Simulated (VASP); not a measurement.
# Sr3Ca (Fm-3m) in VASP: single point with r2SCAN

Aim: the single point of Sr3Ca with r2SCAN.

Program: VASP 6.6.1. These are calculated values, not measurements. Logs are shortened: lines on timing, memory, paths and dates and some standing lists are left out, and cuts for length are marked.

### 1 The cell of the first run

It takes space group Fm-3m (No. 225, cubic). Conventional cell: a = 9.420 Å, b = 9.420 Å, c = 9.420 Å, α = 90.00°, β = 90.00°, γ = 90.00°. Sr (site symmetry -43m) has 10 Sr at 4.08 to 4.71 Å and 4 Ca at 4.08 Å within 5.4 Å. Sr (site symmetry m-3m) has 8 Sr at 4.08 Å and 6 Ca at 4.71 Å within 5.4 Å. Ca (site symmetry m-3m) has 14 Sr at 4.08 to 4.71 Å within 5.4 Å.

### 2 Single point, r2SCAN

Input file POSCAR:

```
Sr3Ca
1.0
    6.6611692797      0.0000000000      0.0000000000
    3.3305846398      5.7687418151      0.0000000000
    3.3305846398      1.9229139384      5.4388219418
Sr Ca
3 1
Direct
    0.2500000000      0.2500000000      0.2500000000
    0.7500000000      0.7500000000      0.7500000000
    0.5000000000      0.5000000000      0.5000000000
    0.0000000000      0.0000000000      0.0000000000
```

Input file INCAR.step1:

```
SYSTEM = Sr3Ca
PREC = Accurate
ENCUT = 520
ISMEAR = -1
SIGMA = 0.02
LREAL = .False.
LASPH = .True.
NELM = 80
NBANDS = 28
GGA = PE
ALGO = Normal
EDIFF = 1E-4
LWAVE = .True.
LCHARG = .False.
```

Input file INCAR.step2:

```
SYSTEM = Sr3Ca
PREC = Accurate
ENCUT = 520
EDIFF = 1E-6
ISMEAR = -1
SIGMA = 0.02
LREAL = .False.
LASPH = .True.
NELM = 80
ALGO = Normal
ISIF = 2
LWAVE = .False.
LCHARG = .True.
METAGGA = R2SCAN
LMIXTAU = .True.
LELF = .True.
LVHAR = .True.
NBANDS = 28
ISTART = 1
```

Input file KPOINTS:

```
regular mesh
0
Gamma
  8 8 8
  0 0 0
```

Potentials or basis: VASP PAW PBE potentials, release 64 (Sr_sv, Ca_sv).

The run is started by

```console
$ cat potpaw_PBE.64/Sr_sv/POTCAR potpaw_PBE.64/Ca_sv/POTCAR > POTCAR
$ cp INCAR.step1 INCAR
$ mpirun -np 1 vasp_std > vasp.out
$ cp INCAR.step2 INCAR
$ mpirun -np 1 vasp_std > vasp.out
```

OUTCAR:

```text
SYSTEM = Sr3Ca
   PREC = Accurate
   ENCUT = 520
   EDIFF = 1E-6
   ISMEAR = -1
   LREAL = .False.
   LASPH = .True.
   NELM = 80
   ISIF = 2
   METAGGA = R2SCAN
   ISTART = 1

 ion  position               nearest neighbor table
   1  0.250  0.250  0.250-   4 4.08   3 4.08   4 4.08   3 4.08   3 4.08   4 4.08   4 4.08   3 4.08
                             2 4.71   2 4.71   2 4.71   2 4.71   2 4.71   2 4.71
   2  0.750  0.750  0.750-   3 4.08   4 4.08   3 4.08   4 4.08   3 4.08   4 4.08   3 4.08   4 4.08
                             1 4.71   1 4.71   1 4.71   1 4.71   1 4.71   1 4.71
   3  0.500  0.500  0.500-   1 4.08   2 4.08   1 4.08   2 4.08   1 4.08   2 4.08   1 4.08   2 4.08

   4  0.000  0.000  0.000-   2 4.08   1 4.08   2 4.08   1 4.08   1 4.08   2 4.08   2 4.08   1 4.08

  LATTYP: Found a face centered cubic cell.
 ALAT       =     9.4203159365

  Lattice vectors:

 A1 = (   6.6611692797,   0.0000000000,   0.0000000000)
 A2 = (   3.3305846398,   5.7687418151,   0.0000000000)
 A3 = (   3.3305846398,   1.9229139384,   5.4388219418)

Analysis of symmetry for initial positions (statically):
=====================================================================
 Subroutine PRICEL returns:
 Original cell was already a primitive cell.

 Routine SETGRP: Setting up the symmetry group for a
 face centered cubic supercell.

 Subroutine GETGRP returns: Found 48 space group operations
 (whereof 48 operations were pure point group operations)
 out of a pool of 48 trial point group operations.

The static configuration has the point symmetry O_h .

Analysis of symmetry for dynamics (positions and initial velocities):
=====================================================================
 Subroutine PRICEL returns:
 Original cell was already a primitive cell.

 Routine SETGRP: Setting up the symmetry group for a
 face centered cubic supercell.

 Subroutine GETGRP returns: Found 48 space group operations
 (whereof 48 operations were pure point group operations)
 out of a pool of 48 trial point group operations.

The dynamic configuration has the point symmetry O_h .

 Subroutine INISYM returns: Found 48 space group operations
 (whereof 48 operations are pure point group operations),
 and found     1 'primitive' translations

----------------------------------------------------------------------------------------

                                     Primitive cell

  volume of cell :     208.9952

  direct lattice vectors                    reciprocal lattice vectors
     6.661169280  0.000000000  0.000000000     0.150123793 -0.086674012 -0.061287782
     3.330584640  5.768741815  0.000000000     0.000000000  0.173348025 -0.061287782
     3.330584640  1.922913938  5.438821942     0.000000000  0.000000000  0.183863346

  length of vectors
     6.661169280  6.661169280  6.661169280     0.183863346  0.183863346  0.183863346

  position of ions in fractional coordinates (direct lattice)
     0.250000000  0.250000000  0.250000000
     0.750000000  0.750000000  0.750000000
     0.500000000  0.500000000  0.500000000
     0.000000000  0.000000000  0.000000000

  ion indices of the primitive-cell ions
   primitive index   ion index
                 1           1
                 2           2
                 3           3
                 4           4

----------------------------------------------------------------------------------------

 KPOINTS: regular mesh

Automatic generation of k-mesh.
 Grid dimensions read from file:
 generate k-points for:    8    8    8

 Generating k-lattice:

  Cartesian coordinates                     Fractional coordinates (reciprocal lattice)
     0.018765474 -0.010834252 -0.007660973     0.125000000  0.000000000  0.000000000
     0.000000000  0.021668503 -0.007660973     0.000000000  0.125000000  0.000000000
     0.000000000  0.000000000  0.022982918     0.000000000  0.000000000  0.125000000

  Length of vectors
     0.022982918  0.022982918  0.022982918

  Shift w.r.t. Gamma in fractional coordinates (k-lattice)
     0.000000000  0.000000000  0.000000000

 Subroutine IBZKPT returns following result:
 ===========================================

 Found     29 irreducible k-points:

 Following reciprocal coordinates:
            Coordinates               Weight
  0.000000  0.000000  0.000000      1.000000
  0.125000  0.000000 -0.000000      8.000000
  0.250000  0.000000 -0.000000      8.000000
  0.375000  0.000000 -0.000000      8.000000
  0.500000  0.000000 -0.000000      4.000000
  0.125000  0.125000  0.000000      6.000000
[... 16 lines left out ...]
  0.500000  0.250000  0.125000     48.000000
 -0.375000  0.250000  0.125000     24.000000
 [... further k-points ...]
   k-points           NKPTS =     29   k-points in BZ     NKDIM =     29   number of bands    NBANDS=     28
   number of dos      NEDOS =    301   number of ions     NIONS =      4
   total plane-waves  NPLWV = 125000
   dimension x,y,z NGX =    50 NGY =   50 NGZ =   50
   dimension x,y,z NGXF=   100 NGYF=  100 NGZF=  100
   ions per type =               3   1
   NGX,Y,Z   is equivalent  to a cutoff of  12.48, 12.48, 12.48 a.u.
   NGXF,Y,Z  is equivalent  to a cutoff of  24.96, 24.96, 24.96 a.u.
 SYSTEM =  Sr3Ca
   PREC   = accura    normal or accurate (medium, high low for compatibility)
   ISTART =      1    job   : 0-new  1-cont  2-samecut
   ICHARG =      0    charge: 1-file 2-atom 10-const
   ISPIN  =      1    spin polarized calculation?
   LNONCOLLINEAR =      F non collinear calculations
   LSORBIT =      F    spin-orbit coupling
   LASPH  =      T    aspherical Exc in radial PAW
   ENCUT  =  520.0 eV  38.22 Ry    6.18 a.u.  12.39 12.39 12.39*2*pi/ulx,y,z
   NELM   =     80;   NELMIN=  2; NELMDL=  0     # of ELM steps
   EDIFF  = 0.1E-05   stopping-criterion for ELM
   LREAL  =      F    real-space projection
   EDIFFG = 0.1E-04   stopping-criterion for IOM
   NSW    =      0    number of steps for IOM
   IBRION =     -1    ionic relax: 0-MD 1-quasi-New 2-CG
   NFREE  =      0    steps in history (QN), initial steepest desc. (CG)
   ISIF   =      2    stress and relaxation
   ISYM   =      2    0-nonsym 1-usesym 2-fastsym
   POTIM  = 0.5000    time-step for ionic-motion
   TEBEG  =    0.0;   TEEND  =   0.0 temperature during run
   PSTRESS=    0.0 pullay stress
   NELECT =      40.0000    total number of electrons
   NUPDOWN=      -1.0000    fix difference up-down
   EMIN   =  10.00;   EMAX   =-10.00  energy-range for DOS
   EFERMI =   0.00;   METHOD = LEGACY
   ISMEAR =    -1;   SIGMA  =   0.02  broadening in eV -4-tet -1-fermi 0-gaus
   EFERMI_NEDOS =   21; number of points for ismear=-14 and -15
   IALGO  =     38    algorithm
   IMIX   =      4    mixing-type and parameters
     AMIX     =   0.40;   BMIX     =  1.00
     AMIX_MAG =   1.60;   BMIX_MAG =  1.00
  volume/ion in A,a.u.               =      52.25       352.59
  Fermi-wavevector in a.u.,A,eV,Ry     =   0.943444  1.782850 12.110357  0.890086
  Thomas-Fermi vector in A             =   2.071152
   LORBIT       =      0    0 simple, 1 ext, 2 COOP (PROOUT), +10 PAW based schemes
   METAGGA = R2SCAN    functional components
   LHFCALC =     F    Hartree Fock is set to
   AEXX    =    0.0000 exact exchange contribution
   IVDW    =     0    specifies the selected vdW correction
   LEPSILON=     F    determine dielectric tensor
   LRPA    =     F    only Hartree local field effects (RPA)
 non-spin polarized calculation
  energy-cutoff  :      520.00
  volume of cell :      209.00
 maximum number of plane-waves:      5684
 NGX is ok and might be reduce to    50
   NGX = 25   NGY = 25   NGZ = 25

 number of electron      40.0000000 magnetization

 Free energy of the ion-electron system (eV)
  ---------------------------------------------------
  ext. energy  EPLUGINS =         0.00000000
  ---------------------------------------------------
  free energy    TOTEN  =       -52.23133755 eV

  energy without entropy =      -52.21820518  energy(sigma->0) =      -52.22477137

 E-fermi :   1.6696     XC(G=0):  -7.8474

 val. band max:        1.6610366109   @ k =   0.2500   0.0000  -0.0000
 cond. band min:       1.6769717816   @ k =   0.3750   0.0000  -0.0000
 fundamental gap:      0.0159351708
 Fermi energy:         1.6696481502

 k-point     1 :       0.0000    0.0000    0.0000
  band No.  band energies     occupation
      1     -42.5008      2.00000
      2     -36.3225      2.00000
      3     -36.2546      2.00000
      4     -36.2532      2.00000
      5     -22.5891      2.00000
      6     -22.5891      2.00000
[... 20 lines left out ...]
     27       4.3286      0.00000
     28       4.3286      0.00000

 k-point     2 :       0.1250    0.0000   -0.0000
  band No.  band energies     occupation
      1     -42.5008      2.00000
      2     -36.3222      2.00000
      3     -36.2547      2.00000
      4     -36.2533      2.00000
      5     -22.5891      2.00000
      6     -22.5891      2.00000
[... 20 lines left out ...]
     27       4.2461      0.00000
     28       4.4237      0.00000

 k-point     3 :       0.2500    0.0000   -0.0000
  band No.  band energies     occupation
      1     -42.5008      2.00000
      2     -36.3216      2.00000
      3     -36.2550      2.00000
      4     -36.2537      2.00000
      5     -22.5891      2.00000
      6     -22.5891      2.00000
[... 20 lines left out ...]
     27       3.9752      0.00000
     28       3.9752      0.00000

 k-point     4 :       0.3750    0.0000   -0.0000
  band No.  band energies     occupation
      1     -42.5008      2.00000
      2     -36.3209      2.00000
      3     -36.2551      2.00000
      4     -36.2542      2.00000
      5     -22.5892      2.00000
      6     -22.5891      2.00000
[... 20 lines left out ...]
     27       3.5600      0.00000
     28       3.5601      0.00000

 k-point     5 :       0.5000    0.0000   -0.0000
  band No.  band energies     occupation
      1     -42.5008      2.00000
      2     -36.3206      2.00000
      3     -36.2551      2.00000
      4     -36.2545      2.00000
      5     -22.5892      2.00000
      6     -22.5891      2.00000
[... 20 lines left out ...]
     27       3.1413      0.00000
     28       3.1414      0.00000

 k-point     6 :       0.1250    0.1250    0.0000
  band No.  band energies     occupation
      1     -42.5008      2.00000
      2     -36.3221      2.00000
      3     -36.2548      2.00000
      4     -36.2534      2.00000
      5     -22.5891      2.00000
      6     -22.5891      2.00000
[... 463 lines left out ...]
      5     -22.5893      2.00000
      6     -22.5893      2.00000
[... 20 lines left out ...]
     27       4.0272      0.00000
     28       4.0277      0.00000

 k-point    22 :       0.3750    0.2500    0.1250
  band No.  band energies     occupation
      1     -42.5008      2.00000
      2     -36.3211      2.00000
      3     -36.2552      2.00000
      4     -36.2540      2.00000
      5     -22.5892      2.00000
      6     -22.5892      2.00000
[... 20 lines left out ...]
     27       3.9298      0.00000
     28       4.1777      0.00000

 k-point    23 :       0.5000    0.2500    0.1250
  band No.  band energies     occupation
      1     -42.5008      2.00000
      2     -36.3206      2.00000
      3     -36.2552      2.00000
      4     -36.2545      2.00000
      5     -22.5892      2.00000
      6     -22.5892      2.00000
[... 20 lines left out ...]
     27       3.6498      0.00000
     28       3.6608      0.00000

 k-point    24 :      -0.3750    0.2500    0.1250
  band No.  band energies     occupation
      1     -42.5008      2.00000
      2     -36.3203      2.00000
      3     -36.2551      2.00000
      4     -36.2548      2.00000
      5     -22.5892      2.00000
      6     -22.5891      2.00000
[... 20 lines left out ...]
     27       3.3247      0.00000
     28       3.3397      0.00000

 [... further k-points ...]

------------------------ aborting loop because EDIFF is reached ----------------------------------------

  FORCE on cell =-STRESS in cart. coord.  units (eV):
  Direction    XX          YY          ZZ          XY          YZ          ZX
  --------------------------------------------------------------------------------------
  -------------------------------------------------------------------------------------
  Total        0.0189242      0.0189242      0.0189242     -0.0000000      0.0000000     -0.0000000
  in kB        0.1450744      0.1450744      0.1450744     -0.0000000      0.0000000     -0.0000000
  external PRESSURE =       0.1450744 kB  Pullay stress =       0.0000000 kB

 VOLUME and BASIS-vectors are now :
 -----------------------------------------------------------------------------
  energy-cutoff  :      520.00
  volume of cell :      209.00
      direct lattice vectors                 reciprocal lattice vectors
     6.661169280  0.000000000  0.000000000     0.150123793 -0.086674012 -0.061287782
     3.330584640  5.768741815  0.000000000     0.000000000  0.173348025 -0.061287782
     3.330584640  1.922913938  5.438821942     0.000000000  0.000000000  0.183863346

 POSITION                                       TOTAL-FORCE (eV/Angst)
 -----------------------------------------------------------------------------------
      3.33058      1.92291      1.35971         0.000000      0.000000      0.000000
      9.99175      5.76874      4.07912        -0.000000     -0.000000     -0.000000
      6.66117      3.84583      2.71941        -0.000000      0.000000     -0.000000
      0.00000      0.00000      0.00000        -0.000000      0.000000     -0.000000
 -----------------------------------------------------------------------------------
    total drift:                               -0.000000     -0.000000     -0.000000

  FREE ENERGIE OF THE ION-ELECTRON SYSTEM (eV)
  ---------------------------------------------------
  free  energy   TOTEN  =       -52.2313375525 eV

  energy  without entropy=      -52.2182051818  energy(sigma->0) =      -52.22477137
```

Run time: 8.1 min. Hardware: 1 thread of AMD EPYC 9R45 (Zen 5), shared host; peak memory 0.43 GiB.

Results:

```yaml
Free_energy: -52.2313 eV
Pressure: 0.0 GPa
Band_gap_on_the_k_mesh: zero (bands 20 and 21 overlap by 0.30 eV)
```

Caveat: the PAW data sets were made with another functional, which shifts forces and pressure a little.
